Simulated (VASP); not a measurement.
A run of VASP 6.6.1:

INCAR

```
SYSTEM = MoRu
ALGO = Fast
EDIFF = 1E-6
ENCUT = 520
GGA = PS
ISIF = 2
ISMEAR = 0
LASPH = .True.
LCHARG = .False.
LREAL = .False.
LWAVE = .False.
NBANDS = 21
NELM = 100
PREC = Accurate
SIGMA = 0.1
```

The input KPOINTS:

```
k-points
0
Gamma
  9 9 4
  0 0 0
```

Contents of POSCAR:

```
MoRu
1.0
    2.8073657929      0.0000000000      0.0000000000
   -1.4036828965      2.4312500944      0.0000000000
    0.0000000000      0.0000000000      4.4537627036
Ru Mo
1 1
Direct
    0.0000000000      0.0000000000      0.5000000000
    0.6666666700      0.3333333300      0.0000000000
```

Potentials or basis: VASP PAW PBE potentials, release 64 (Ru_pv, Mo_sv).

Run with:

```bash
$ cat potpaw_PBE.64/Ru_pv/POTCAR potpaw_PBE.64/Mo_sv/POTCAR > POTCAR
$ mpirun -np 1 vasp_std > vasp.out
```

Hardware: 1 thread of Intel(R) Xeon(R) Platinum 8488C (Sapphire Rapids), on a shared host.

Task: How long does it take, and how much memory?

Result: Wall time 20 s on 1 thread of Intel(R) Xeon(R) Platinum 8488C (Sapphire Rapids) (shared host), peak memory 0.16 GiB. Counts: scf iterations 14, k points 36.
